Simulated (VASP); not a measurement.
Here is a VASP 6.6.1 calculation.

INCAR

```
SYSTEM = Ba8Si7
ALGO     = Fast           ! electronic algorithm
EDIFF    = 1E-6           ! SCF threshold, eV
ENCUT    = 520            ! plane-wave cutoff, eV
GGA      = PE             ! functional
ISIF     = 2              ! what is computed and relaxed
ISMEAR   = 0              ! smearing method
LASPH    = .True.         ! aspherical terms in the spheres
LCHARG   = .False.        ! write CHGCAR
LREAL    = Auto         
LWAVE    = .False.        ! write WAVECAR
NBANDS   = 67             ! bands
NELM     = 100            ! most SCF steps
PREC     = Accurate       ! precision mode
SIGMA    = 0.1            ! smearing width, eV
```

KPOINTS

```
k-points
0
Gamma
  2 2 2
  0 0 0
```

POSCAR

```
Ba8Si7
1.0
   10.1304960000      0.0000000000      0.0000000000
    2.5326240000     -6.0086860000      0.0000000000
    0.0000000000      0.0000000000     -8.3232060000
Ba Si
8 7
Direct
    0.0848985570      0.7106031169      0.3863125579
    0.4270217210      0.2852425638      0.1173182545
    0.0637704122      0.7373688690      0.8751692557
    0.4319398789      0.2731281016      0.6192572910
    0.5613748109      0.7108432692      0.3882609658
    0.9298530913      0.2765365007      0.1225405210
    0.5717889624      0.7405071591      0.8803730197
    0.9252533070      0.2764536206      0.6128930366
    0.2222262370      0.1160638116      0.3729906481
    0.2756552108      0.8857370813      0.1259925562
    0.2182257253      0.1207728279      0.8773728537
    0.2769942782      0.8889549229      0.6286847880
    0.7417751728      1.0316669901      0.3341473226
    0.7132347572      0.1484227999      0.8461099004
    0.7786316870      0.8831278586      0.6198655903
```

Potentials or basis: VASP PAW PBE potentials, release 64 (Ba_sv, Si).

Run with:

```sh
$ cat potpaw_PBE.64/Ba_sv/POTCAR potpaw_PBE.64/Si/POTCAR > POTCAR
$ mpirun -np 1 vasp_std > vasp.out
```

Task: Predict the largest force.

Result: 0.513 eV/Å.

Task: Estimate the pressure.

Result: 0.2 GPa.

Task: What does it give for the band gap on the k mesh?

Result: None (metal or under the smearing width).

Forces on the atoms (eV/Å):
```
Ba   0.016  0.081  0.048
Ba   0.099  0.008 -0.002
Ba  -0.030  0.077  0.024
Ba  -0.010 -0.088  0.041
Ba  -0.003  0.090  0.019
Ba  -0.106  0.019 -0.015
Ba   0.034  0.053  0.028
Ba   0.015 -0.083  0.046
Si   0.000  0.033  0.019
Si  -0.008  0.016  0.023
Si   0.005  0.026  0.027
Si  -0.017 -0.025 -0.003
Si  -0.003 -0.101 -0.503
Si   0.009 -0.031  0.121
Si  -0.003 -0.073  0.126
```

Caveat: the k mesh is coarse (spacing up to 0.52 Å⁻¹), so the values aren't converged. The run has no spin-orbit coupling, so splittings on Ba are missing.

Timing: the PBE single point behind this (15 atoms in its input) took 21 min of wall time on one MPI rank of Intel Xeon Platinum 8375C (Ice Lake). The host was shared with other jobs.
